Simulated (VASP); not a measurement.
# ZrTi (P4/mmm) in VASP: notebook, part 3 of 3

VASP 6.6.1. The steps go on from the part before.

### Step 5. Single point, r2SCAN

This run uses another cell than the first one, of 21.95 Å³/atom, 1.080 times its volume.

POSCAR

```
ZrTi
1.0
    3.1928003986      0.0000000000      0.0000000000
    0.0000000000      3.1928003986      0.0000000000
    0.0000000000      0.0000000000      4.3068463079
Zr Ti
1 1
Direct
    0.5000000000      0.5000000000      0.5000000000
    0.0000000000      0.0000000000      0.0000000000
```

INCAR.step1

```
PREC = Accurate
ENCUT = 520
ISMEAR = -1
SIGMA = 0.1
LREAL = False
LASPH = True
NELM = 80
NBANDS = 19
GGA = PE
ALGO = Normal
EDIFF = 1E-4
LWAVE = True
LCHARG = False
```

INCAR.step2

```
PREC = Accurate
ENCUT = 520
EDIFF = 1E-6
ISMEAR = -1
SIGMA = 0.1
LREAL = False
LASPH = True
NELM = 80
ALGO = Normal
ISIF = 2
LWAVE = False
LCHARG = False
METAGGA = R2SCAN
LMIXTAU = True
NBANDS = 19
ISTART = 1
```

KPOINTS

```
Automatic mesh
0
Gamma
  9 9 7
```

Potentials or basis: VASP PAW PBE potentials, release 64 (Zr_sv, Ti_sv).

Run with:

```sh
> cat potpaw_PBE.64/Zr_sv/POTCAR potpaw_PBE.64/Ti_sv/POTCAR > POTCAR
> cp INCAR.step1 INCAR
> mpirun -np 1 vasp_std > vasp.out
> cp INCAR.step2 INCAR
> mpirun -np 1 vasp_std > vasp.out
```

OUTCAR:

```text
PREC = Accurate
   ENCUT = 520
   EDIFF = 1E-6
   ISMEAR = -1
   LREAL = False
   LASPH = True
   NELM = 80
   ISIF = 2
   METAGGA = R2SCAN
   ISTART = 1

 ion  position               nearest neighbor table
   1  0.500  0.500  0.500-   2 3.12   2 3.12   2 3.12   2 3.12   2 3.12   2 3.12   2 3.12   2 3.12

   2  0.000  0.000  0.000-   1 3.12   1 3.12   1 3.12   1 3.12   1 3.12   1 3.12   1 3.12   1 3.12

  LATTYP: Found a simple tetragonal cell.
 ALAT       =     3.1928003986
 C/A-ratio  =     1.3489243831

  Lattice vectors:

 A1 = (   3.1928003986,   0.0000000000,   0.0000000000)
 A2 = (   0.0000000000,   3.1928003986,   0.0000000000)
 A3 = (   0.0000000000,   0.0000000000,   4.3068463079)

Analysis of symmetry for initial positions (statically):
=====================================================================
 Subroutine PRICEL returns:
 Original cell was already a primitive cell.

 Routine SETGRP: Setting up the symmetry group for a
 simple tetragonal supercell.

 Subroutine GETGRP returns: Found 16 space group operations
 (whereof 16 operations were pure point group operations)
 out of a pool of 16 trial point group operations.

The static configuration has the point symmetry D_4h.

Analysis of symmetry for dynamics (positions and initial velocities):
=====================================================================
 Subroutine PRICEL returns:
 Original cell was already a primitive cell.

 Routine SETGRP: Setting up the symmetry group for a
 simple tetragonal supercell.

 Subroutine GETGRP returns: Found 16 space group operations
 (whereof 16 operations were pure point group operations)
 out of a pool of 16 trial point group operations.

The dynamic configuration has the point symmetry D_4h.

 Subroutine INISYM returns: Found 16 space group operations
 (whereof 16 operations are pure point group operations),
 and found     1 'primitive' translations

----------------------------------------------------------------------------------------

                                     Primitive cell

  volume of cell :      43.9039

  direct lattice vectors                    reciprocal lattice vectors
     3.192800399  0.000000000  0.000000000     0.313204671  0.000000000  0.000000000
     0.000000000  3.192800399  0.000000000     0.000000000  0.313204671  0.000000000
     0.000000000  0.000000000  4.306846308     0.000000000  0.000000000  0.232188457

  length of vectors
     3.192800399  3.192800399  4.306846308     0.313204671  0.313204671  0.232188457

  position of ions in fractional coordinates (direct lattice)
     0.500000000  0.500000000  0.500000000
     0.000000000  0.000000000  0.000000000

  ion indices of the primitive-cell ions
   primitive index   ion index
                 1           1
                 2           2

----------------------------------------------------------------------------------------

 KPOINTS: Automatic mesh

Automatic generation of k-mesh.
 Grid dimensions read from file:
 generate k-points for:    9    9    7

 Generating k-lattice:

  Cartesian coordinates                     Fractional coordinates (reciprocal lattice)
     0.034800519  0.000000000  0.000000000     0.111111111  0.000000000  0.000000000
     0.000000000  0.034800519  0.000000000     0.000000000  0.111111111  0.000000000
     0.000000000  0.000000000  0.033169780     0.000000000  0.000000000  0.142857143

  Length of vectors
     0.034800519  0.034800519  0.033169780

  Shift w.r.t. Gamma in fractional coordinates (k-lattice)
     0.000000000  0.000000000  0.000000000

 Subroutine IBZKPT returns following result:
 ===========================================

 Found     60 irreducible k-points:

 Following reciprocal coordinates:
            Coordinates               Weight
  0.000000  0.000000  0.000000      1.000000
  0.111111  0.000000  0.000000      4.000000
  0.222222  0.000000  0.000000      4.000000
  0.333333  0.000000  0.000000      4.000000
  0.444444  0.000000  0.000000      4.000000
  0.111111  0.111111  0.000000      4.000000
[... 16 lines left out ...]
  0.333333  0.111111  0.142857     16.000000
  0.444444  0.111111  0.142857     16.000000
 [... further k-points ...]
   k-points           NKPTS =     60   k-points in BZ     NKDIM =     60   number of bands    NBANDS=     19
   number of dos      NEDOS =    301   number of ions     NIONS =      2
   total plane-waves  NPLWV =  18432
   dimension x,y,z NGX =    24 NGY =   24 NGZ =   32
   dimension x,y,z NGXF=    48 NGYF=   48 NGZF=   64
   ions per type =               1   1
   NGX,Y,Z   is equivalent  to a cutoff of  12.50, 12.50, 12.35 a.u.
   NGXF,Y,Z  is equivalent  to a cutoff of  24.99, 24.99, 24.70 a.u.
 SYSTEM =  unknown system
   PREC   = accura    normal or accurate (medium, high low for compatibility)
   ISTART =      1    job   : 0-new  1-cont  2-samecut
   ICHARG =      0    charge: 1-file 2-atom 10-const
   ISPIN  =      1    spin polarized calculation?
   LNONCOLLINEAR =      F non collinear calculations
   LSORBIT =      F    spin-orbit coupling
   LASPH  =      T    aspherical Exc in radial PAW
   ENCUT  =  520.0 eV  38.22 Ry    6.18 a.u.   5.94  5.94  8.01*2*pi/ulx,y,z
   NELM   =     80;   NELMIN=  2; NELMDL=  0     # of ELM steps
   EDIFF  = 0.1E-05   stopping-criterion for ELM
   LREAL  =      F    real-space projection
   EDIFFG = 0.1E-04   stopping-criterion for IOM
   NSW    =      0    number of steps for IOM
   IBRION =     -1    ionic relax: 0-MD 1-quasi-New 2-CG
   NFREE  =      0    steps in history (QN), initial steepest desc. (CG)
   ISIF   =      2    stress and relaxation
   ISYM   =      2    0-nonsym 1-usesym 2-fastsym
   POTIM  = 0.5000    time-step for ionic-motion
   TEBEG  =    0.0;   TEEND  =   0.0 temperature during run
   PSTRESS=    0.0 pullay stress
   NELECT =      24.0000    total number of electrons
   NUPDOWN=      -1.0000    fix difference up-down
   EMIN   =  10.00;   EMAX   =-10.00  energy-range for DOS
   EFERMI =   0.00;   METHOD = LEGACY
   ISMEAR =    -1;   SIGMA  =   0.10  broadening in eV -4-tet -1-fermi 0-gaus
   EFERMI_NEDOS =   21; number of points for ismear=-14 and -15
   IALGO  =     38    algorithm
   IMIX   =      4    mixing-type and parameters
     AMIX     =   0.40;   BMIX     =  1.00
     AMIX_MAG =   1.60;   BMIX_MAG =  1.00
  volume/ion in A,a.u.               =      21.95       148.14
  Fermi-wavevector in a.u.,A,eV,Ry     =   1.338580  2.529549 24.378864  1.791796
  Thomas-Fermi vector in A             =   2.467039
   LORBIT       =      0    0 simple, 1 ext, 2 COOP (PROOUT), +10 PAW based schemes
   METAGGA = R2SCAN    functional components
   LHFCALC =     F    Hartree Fock is set to
   AEXX    =    0.0000 exact exchange contribution
   IVDW    =     0    specifies the selected vdW correction
   LEPSILON=     F    determine dielectric tensor
   LRPA    =     F    only Hartree local field effects (RPA)
 non-spin polarized calculation
  energy-cutoff  :      520.00
  volume of cell :       43.90
 maximum number of plane-waves:      1196
 NGX is ok and might be reduce to    24
   NGX = 11   NGY = 11   NGZ = 17

 number of electron      23.9999996 magnetization

 Free energy of the ion-electron system (eV)
  ---------------------------------------------------
  ext. energy  EPLUGINS =         0.00000000
  ---------------------------------------------------
  free energy    TOTEN  =       -35.48231349 eV

  energy without entropy =      -35.36951586  energy(sigma->0) =      -35.42591468

 E-fermi :   7.7835     XC(G=0): -11.7747

 val. band max:        7.7750494724   @ k =   0.4444   0.2222   0.0000
 cond. band min:       7.7855814790   @ k =   0.4444   0.4444   0.4286
 fundamental gap:      0.0105320066
 Fermi energy:         7.7835376401

 k-point     1 :       0.0000    0.0000    0.0000
  band No.  band energies     occupation
      1     -51.5925      2.00000
      2     -42.4780      2.00000
      3     -26.8004      2.00000
      4     -26.6939      2.00000
      5     -26.6939      2.00000
      6     -19.8051      2.00000
[... 11 lines left out ...]
     18      12.4822      0.00000
     19      12.4822      0.00000

 k-point     2 :       0.1111    0.0000    0.0000
  band No.  band energies     occupation
      1     -51.5909      2.00000
      2     -42.4719      2.00000
      3     -26.7976      2.00000
      4     -26.7114      2.00000
      5     -26.6923      2.00000
      6     -19.7995      2.00000
[... 476 lines left out ...]
 k-point    24 :       0.4444    0.1111    0.1429
  band No.  band energies     occupation
      1     -51.5775      2.00000
      2     -42.4209      2.00000
      3     -26.8372      2.00000
      4     -26.7776      2.00000
      5     -26.6977      2.00000
      6     -20.0791      2.00000
[... 11 lines left out ...]
     18      11.4161      0.00000
     19      11.8631      0.00000

 [... further k-points ...]
[... 5 lines left out ...]
  --------------------------------------------------------------------------------------
  -------------------------------------------------------------------------------------
  Total       -1.7641968     -1.7641968     -1.6817444      0.0000000      0.0000000      0.0000000
  in kB      -64.3805511    -64.3805511    -61.3716304      0.0000000      0.0000000      0.0000000
  external PRESSURE =     -63.3775775 kB  Pullay stress =       0.0000000 kB

 VOLUME and BASIS-vectors are now :
 -----------------------------------------------------------------------------
  energy-cutoff  :      520.00
  volume of cell :       43.90
      direct lattice vectors                 reciprocal lattice vectors
     3.192800399  0.000000000  0.000000000     0.313204671  0.000000000  0.000000000
     0.000000000  3.192800399  0.000000000     0.000000000  0.313204671  0.000000000
     0.000000000  0.000000000  4.306846308     0.000000000  0.000000000  0.232188457

 POSITION                                       TOTAL-FORCE (eV/Angst)
 -----------------------------------------------------------------------------------
      1.59640      1.59640      2.15342         0.000000      0.000000      0.000000
      0.00000      0.00000      0.00000         0.000000      0.000000      0.000000
 -----------------------------------------------------------------------------------
    total drift:                                0.000000      0.000000     -0.000000

  FREE ENERGIE OF THE ION-ELECTRON SYSTEM (eV)
  ---------------------------------------------------
  free  energy   TOTEN  =       -35.4823134946 eV

  energy  without entropy=      -35.3695158569  energy(sigma->0) =      -35.42591468
```

OUTCAR.step1:

```text
PREC = Accurate
   ENCUT = 520
   ISMEAR = -1
   LREAL = False
   LASPH = True
[... 751 lines left out ...]
      1.59640      1.59640      2.15342         0.000000      0.000000      0.000000
      0.00000      0.00000      0.00000         0.000000      0.000000      0.000000
 -----------------------------------------------------------------------------------
    total drift:                                0.000000      0.000000     -0.000000

  FREE ENERGIE OF THE ION-ELECTRON SYSTEM (eV)
  ---------------------------------------------------
  free  energy   TOTEN  =       -16.1728953597 eV

  energy  without entropy=      -16.0481241589  energy(sigma->0) =      -16.11050976
```

Wall time 56 s (1 thread of Intel Xeon 6975P-C (Granite Rapids), shared host); peak memory 0.18 GiB.

What came out:

```yaml
Free_energy: -35.4823 eV
Pressure: -6.3 GPa
Band_gap_on_the_k_mesh: zero (band 12 reaches 8.68 eV, above the bottom of band 13 at 7.44 eV)
```

Caveat: the PAW data sets were made with another functional, which shifts forces and pressure a little.

### Step 6. Overview

```tsv
cell	gap on the mesh (eV)	pressure (GPa)
a = 3.112, b = 3.112, c = 4.198 Å, 2 atoms	none	0.4
a = 3.139, b = 3.139, c = 4.235 Å, 2 atoms	none	-2.1
a = 3.166, b = 3.166, c = 4.271 Å, 2 atoms	none	-4.3
a = 3.193, b = 3.193, c = 4.307 Å, 2 atoms	none	-6.3
```

Alike in all rows: task single point; level r2SCAN; potentials or basis VASP PAW PBE potentials, release 64 (Zr_sv, Ti_sv); no spin polarisation; k mesh 9 × 9 × 7; cutoff (eV) 520; smearing fermi-dirac 0.1 eV.

Caveats: the PAW data sets were made with another functional, which shifts forces and pressure a little.

Total energies depend on the potentials used, so only differences within one code and one set of settings carry meaning.
